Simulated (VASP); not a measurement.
# Cu3Pd (Pm-3m) in VASP: a series of runs

Runs on Cu3Pd. Level: r2SCAN. Tasks: single point.

Everything below comes from runs of VASP 6.6.1. Logs are shortened: lines on timing, memory, paths and dates and some standing lists are left out, and cuts for length are marked.

## (1) The cell of the first run

The structure is cubic, space group Pm-3m (No. 221). The conventional cell has a = 3.690 Å, b = 3.690 Å, c = 3.690 Å, α = 90.00°, β = 90.00°, γ = 90.00°. Within 3.4 Å of Cu (site symmetry 4/mmm) lie 8 Cu at 2.61 Å and 4 Pd at 2.61 Å. Pd (site symmetry m-3m) has 12 Cu at 2.61 Å within 3.4 Å.

## (2) Single point, r2SCAN

Input file POSCAR:

```
Cu3Pd
1.0
    3.6900000000      0.0000000000      0.0000000000
    0.0000000000      3.6900000000      0.0000000000
    0.0000000000      0.0000000000      3.6900000000
Cu Pd
3 1
Direct
    0.0000000000      0.5000000000      0.5000000000
    0.5000000000      0.0000000000      0.5000000000
    0.5000000000      0.5000000000      0.0000000000
    0.0000000000      0.0000000000      0.0000000000
```

Input file INCAR.step1:

```
SYSTEM = Cu3Pd
  PREC = Accurate
  ENCUT = 520
  ISMEAR = 0
  SIGMA = 0.1
  LREAL = .False.
  LASPH = .True.
  NELM = 60
  NBANDS = 30
  GGA = PE
  ALGO = Normal
  EDIFF = 1E-4
  LWAVE = .True.
  LCHARG = .False.
```

Input file INCAR.step2:

```
SYSTEM = Cu3Pd
  PREC = Accurate
  ENCUT = 520
  EDIFF = 1E-6
  ISMEAR = 0
  SIGMA = 0.1
  LREAL = .False.
  LASPH = .True.
  NELM = 60
  ALGO = Normal
  ISIF = 2
  LWAVE = .False.
  LCHARG = .True.
  METAGGA = R2SCAN
  LMIXTAU = .True.
  LELF = .True.
  LVHAR = .True.
  NBANDS = 30
  ISTART = 1
```

Input file KPOINTS:

```
regular mesh
0
Gamma
  12 12 12
  0 0 0
```

Potentials or basis: VASP PAW PBE potentials, release 64 (Cu, Pd).

Launch:

```console
$ cat potpaw_PBE.64/Cu/POTCAR potpaw_PBE.64/Pd/POTCAR > POTCAR
$ cp INCAR.step1 INCAR
$ mpirun -np 1 vasp_std > vasp.out
$ cp INCAR.step2 INCAR
$ mpirun -np 1 vasp_std > vasp.out
```

OUTCAR:

```text
SYSTEM = Cu3Pd
   PREC = Accurate
   ENCUT = 520
   EDIFF = 1E-6
   ISMEAR = 0
   LREAL = .False.
   LASPH = .True.
   NELM = 60
   ISIF = 2
   METAGGA = R2SCAN
   ISTART = 1

 ion  position               nearest neighbor table
   1  0.000  0.500  0.500-   2 2.61   3 2.61   4 2.61   3 2.61   4 2.61   2 2.61   4 2.61   4 2.61
                             2 2.61   3 2.61   3 2.61   2 2.61
   2  0.500  0.000  0.500-   1 2.61   3 2.61   4 2.61   3 2.61   4 2.61   1 2.61   3 2.61   3 2.61
                             1 2.61   4 2.61   4 2.61   1 2.61
   3  0.500  0.500  0.000-   1 2.61   2 2.61   4 2.61   1 2.61   2 2.61   2 2.61   4 2.61   2 2.61
                             1 2.61   4 2.61   1 2.61   4 2.61
   4  0.000  0.000  0.000-   1 2.61   2 2.61   3 2.61   1 2.61   2 2.61   1 2.61   3 2.61   1 2.61
                             2 2.61   3 2.61   2 2.61   3 2.61

  LATTYP: Found a simple cubic cell.
 ALAT       =     3.6900000000

  Lattice vectors:

 A1 = (   3.6900000000,   0.0000000000,   0.0000000000)
 A2 = (   0.0000000000,   3.6900000000,   0.0000000000)
 A3 = (   0.0000000000,   0.0000000000,   3.6900000000)

Analysis of symmetry for initial positions (statically):
=====================================================================
 Subroutine PRICEL returns:
 Original cell was already a primitive cell.

 Routine SETGRP: Setting up the symmetry group for a
 simple cubic supercell.

 Subroutine GETGRP returns: Found 48 space group operations
 (whereof 48 operations were pure point group operations)
 out of a pool of 48 trial point group operations.

The static configuration has the point symmetry O_h .

Analysis of symmetry for dynamics (positions and initial velocities):
=====================================================================
 Subroutine PRICEL returns:
 Original cell was already a primitive cell.

 Routine SETGRP: Setting up the symmetry group for a
 simple cubic supercell.

 Subroutine GETGRP returns: Found 48 space group operations
 (whereof 48 operations were pure point group operations)
 out of a pool of 48 trial point group operations.

The dynamic configuration has the point symmetry O_h .

 Subroutine INISYM returns: Found 48 space group operations
 (whereof 48 operations are pure point group operations),
 and found     1 'primitive' translations

----------------------------------------------------------------------------------------

                                     Primitive cell

  volume of cell :      50.2434

[... 94 lines left out ...]
   EDIFFG = 0.1E-04   stopping-criterion for IOM
   NSW    =      0    number of steps for IOM
   IBRION =     -1    ionic relax: 0-MD 1-quasi-New 2-CG
   NFREE  =      0    steps in history (QN), initial steepest desc. (CG)
   ISIF   =      2    stress and relaxation
   ISYM   =      2    0-nonsym 1-usesym 2-fastsym
   POTIM  = 0.5000    time-step for ionic-motion
   TEBEG  =    0.0;   TEEND  =   0.0 temperature during run
   PSTRESS=    0.0 pullay stress
   NELECT =      43.0000    total number of electrons
   NUPDOWN=      -1.0000    fix difference up-down
   EMIN   =  10.00;   EMAX   =-10.00  energy-range for DOS
   EFERMI =   0.00;   METHOD = LEGACY
   ISMEAR =     0;   SIGMA  =   0.10  broadening in eV -4-tet -1-fermi 0-gaus
   EFERMI_NEDOS =   21; number of points for ismear=-14 and -15
   IALGO  =     38    algorithm
   IMIX   =      4    mixing-type and parameters
     AMIX     =   0.40;   BMIX     =  1.00
     AMIX_MAG =   1.60;   BMIX_MAG =  1.00
  volume/ion in A,a.u.               =      12.56        84.76
  Fermi-wavevector in a.u.,A,eV,Ry     =   1.554311  2.937222 32.870084  2.415883
  Thomas-Fermi vector in A             =   2.658416
   LORBIT       =      0    0 simple, 1 ext, 2 COOP (PROOUT), +10 PAW based schemes
   METAGGA = R2SCAN    functional components
   LHFCALC =     F    Hartree Fock is set to
   AEXX    =    0.0000 exact exchange contribution
   IVDW    =     0    specifies the selected vdW correction
   LEPSILON=     F    determine dielectric tensor
   LRPA    =     F    only Hartree local field effects (RPA)
 non-spin polarized calculation
 Gauss-broadening in eV      SIGMA  =   0.10
  energy-cutoff  :      520.00
  volume of cell :       50.24
 maximum number of plane-waves:      1376
 NGX is ok and might be reduce to    28
   NGX = 13   NGY = 13   NGZ = 13

 number of electron      43.0000104 magnetization

 Free energy of the ion-electron system (eV)
  ---------------------------------------------------
  ext. energy  EPLUGINS =         0.00000000
  ---------------------------------------------------
  free energy    TOTEN  =       -55.84906122 eV

  energy without entropy =      -55.84226620  energy(sigma->0) =      -55.84566371

 E-fermi :   7.9032     XC(G=0): -13.8219

 val. band max:        7.8962333588   @ k =   0.2500   0.0833   0.0000
 cond. band min:       7.9171375798   @ k =   0.5000   0.5000   0.3333
 fundamental gap:      0.0209042210
 Fermi energy:         7.9032486743

 k-point     1 :       0.0000    0.0000    0.0000
  band No.  band energies     occupation
      1      -0.9150      2.00000
      2       2.6095      2.00000
      3       2.6095      2.00000
      4       3.3600      2.00000
      5       3.3600      2.00000
      6       3.3600      2.00000
[... 781 lines left out ...]
     29      20.3233      0.00000
     30      21.2133      0.00000

 [... further k-points ...]

------------------------ aborting loop because EDIFF is reached ----------------------------------------

  FORCE on cell =-STRESS in cart. coord.  units (eV):
  Direction    XX          YY          ZZ          XY          YZ          ZX
  --------------------------------------------------------------------------------------
  -------------------------------------------------------------------------------------
  Total       -0.4844747     -0.4844747     -0.4844747      0.0000000     -0.0000000      0.0000000
  in kB      -15.4490783    -15.4490783    -15.4490783      0.0000000     -0.0000000      0.0000000
  external PRESSURE =     -15.4490783 kB  Pullay stress =       0.0000000 kB

 VOLUME and BASIS-vectors are now :
 -----------------------------------------------------------------------------
  energy-cutoff  :      520.00
  volume of cell :       50.24
      direct lattice vectors                 reciprocal lattice vectors
     3.690000000  0.000000000  0.000000000     0.271002710  0.000000000  0.000000000
     0.000000000  3.690000000  0.000000000     0.000000000  0.271002710  0.000000000
     0.000000000  0.000000000  3.690000000     0.000000000  0.000000000  0.271002710

 POSITION                                       TOTAL-FORCE (eV/Angst)
 -----------------------------------------------------------------------------------
      0.00000      1.84500      1.84500         0.000000      0.000000      0.000000
      1.84500      0.00000      1.84500         0.000000      0.000000      0.000000
      1.84500      1.84500      0.00000         0.000000      0.000000      0.000000
      0.00000      0.00000      0.00000         0.000000      0.000000      0.000000
 -----------------------------------------------------------------------------------
    total drift:                                0.000000      0.000000      0.000000

  FREE ENERGIE OF THE ION-ELECTRON SYSTEM (eV)
  ---------------------------------------------------
  free  energy   TOTEN  =       -55.8490612239 eV

  energy  without entropy=      -55.8422661985  energy(sigma->0) =      -55.84566371
```

OUTCAR.step1:

```text
SYSTEM = Cu3Pd
   PREC = Accurate
   ENCUT = 520
   ISMEAR = 0
   LREAL = .False.
   LASPH = .True.
[... 1025 lines left out ...]
      1.84500      0.00000      1.84500         0.000000      0.000000      0.000000
      1.84500      1.84500      0.00000         0.000000      0.000000      0.000000
      0.00000      0.00000      0.00000         0.000000      0.000000      0.000000
 -----------------------------------------------------------------------------------
    total drift:                                0.000000      0.000000      0.000000

  FREE ENERGIE OF THE ION-ELECTRON SYSTEM (eV)
  ---------------------------------------------------
  free  energy   TOTEN  =       -16.7971925324 eV

  energy  without entropy=      -16.7902742141  energy(sigma->0) =      -16.79373337
```

OSZICAR.step1:

```text
N       E                     dE             d eps       ncg     rms          rms(c)
DAV:   1     0.346313720753E+03    0.34631E+03   -0.18836E+04  5296   0.228E+03
DAV:   2     0.114115802665E+02   -0.33490E+03   -0.31709E+03  5064   0.401E+02
DAV:   3    -0.191750843713E+02   -0.30587E+02   -0.28928E+02  5626   0.155E+02
DAV:   4    -0.199937766189E+02   -0.81869E+00   -0.81712E+00  7178   0.303E+01
DAV:   5    -0.200117168053E+02   -0.17940E-01   -0.17938E-01  7708   0.334E+00    0.173E+01
DAV:   6    -0.204373740424E+02   -0.42566E+00   -0.34165E+01  5782   0.162E+02    0.133E+01
DAV:   7    -0.169423648741E+02    0.34950E+01   -0.19073E+01  6488   0.895E+01    0.301E+00
DAV:   8    -0.168203758626E+02    0.12199E+00   -0.72630E-01  7020   0.913E+00    0.163E+00
DAV:   9    -0.168016075741E+02    0.18768E-01   -0.89529E-02  6784   0.313E+00    0.586E-01
DAV:  10    -0.167974828562E+02    0.41247E-02   -0.21605E-02  6614   0.180E+00    0.195E-01
DAV:  11    -0.167972771103E+02    0.20575E-03   -0.70728E-04  6218   0.495E-01    0.114E-01
DAV:  12    -0.167971925324E+02    0.84578E-04   -0.32940E-04  4090   0.329E-01
   1 F= -.16797193E+02 E0= -.16793733E+02  d E =-.691832E-02
```

It took 4 min on 1 thread of AMD EPYC 9R45 (Zen 5), shared host; peak memory 0.21 GiB.

What came out:

```
Free energy            : -55.8491 eV
Pressure               : -1.5 GPa
Band gap on the k mesh : zero (an odd number of electrons rules out a gap without spin polarisation)
```

Caveat: the PAW data sets were made with another functional, which shifts forces and pressure a little.

## (3) Single point, r2SCAN (12.75 Å³/atom)

This run uses another cell than the first one, of 12.75 Å³/atom.

Input file POSCAR:

```
Cu3Pd
1.0
    3.7085419897      0.0000000000      0.0000000000
    0.0000000000      3.7085419897      0.0000000000
    0.0000000000      0.0000000000      3.7085419897
Cu Pd
3 1
Direct
    0.0000000000      0.5000000000      0.5000000000
    0.5000000000      0.0000000000      0.5000000000
    0.5000000000      0.5000000000      0.0000000000
    0.0000000000      0.0000000000      0.0000000000
```

Input file INCAR.step1:

```
SYSTEM = Cu3Pd
PREC = Accurate
ENCUT = 520
ISMEAR = 0
SIGMA = 0.1
LREAL = .False.
LASPH = .True.
NELM = 100
NBANDS = 30
GGA = PE
ALGO = Normal
EDIFF = 1E-4
LWAVE = .True.
LCHARG = .False.
```

Input file INCAR.step2:

```
SYSTEM = Cu3Pd
PREC = Accurate
ENCUT = 520
EDIFF = 1E-6
ISMEAR = 0
SIGMA = 0.1
LREAL = .False.
LASPH = .True.
NELM = 100
ALGO = Normal
ISIF = 2
LWAVE = .False.
LCHARG = .False.
METAGGA = R2SCAN
LMIXTAU = .True.
NBANDS = 30
ISTART = 1
```

Input file KPOINTS:

```
Automatic mesh
0
Gamma
  12 12 12
  0 0 0
```

Potentials or basis: VASP PAW PBE potentials, release 64 (Cu, Pd).

Launch:

```console
$ cat potpaw_PBE.64/Cu/POTCAR potpaw_PBE.64/Pd/POTCAR > POTCAR
$ cp INCAR.step1 INCAR
$ mpirun -np 1 vasp_std > vasp.out
$ cp INCAR.step2 INCAR
$ mpirun -np 1 vasp_std > vasp.out
```

Wall time 3.9 min (1 thread of AMD EPYC 9R45 (Zen 5), shared host); peak memory 0.22 GiB.

It converged, with:

| Property | Result |
| --- | --- |
| Free energy | -55.8367 eV |
| Pressure | -3.8 GPa |
| Band gap on the k mesh | zero (an odd number of electrons rules out a gap without spin polarisation) |

Levels at points of the mesh, in eV from the Fermi level:
```csv
k point,band 17,band 18,band 19,band 20,band 21,band 22,band 23,band 24,band 25,band 26
"(0.00, 0.00, 0.00)",-0.93,-0.93,-0.47,-0.47,-0.47,2.27,2.27,2.27,8.51,8.62
"(0.50, 0.00, 0.00)",-1.90,-1.69,-1.56,-1.28,-1.27,-0.50,7.26,7.26,7.44,7.44
"(0.50, 0.50, 0.00)",-1.92,-1.91,-1.65,-1.65,0.03,0.03,1.13,1.25,9.61,11.08
"(0.50, 0.50, 0.50)",-0.97,-0.97,-0.82,-0.82,-0.71,-0.02,-0.02,-0.02,5.08,5.08
```

Caveat: the cell stands under tension; the PAW data sets were made with another functional, which shifts forces and pressure a little.

(Part 1 of 2 ends here.)

The gap in the log of VASP goes by the Fermi energy; the results here count the filled bands.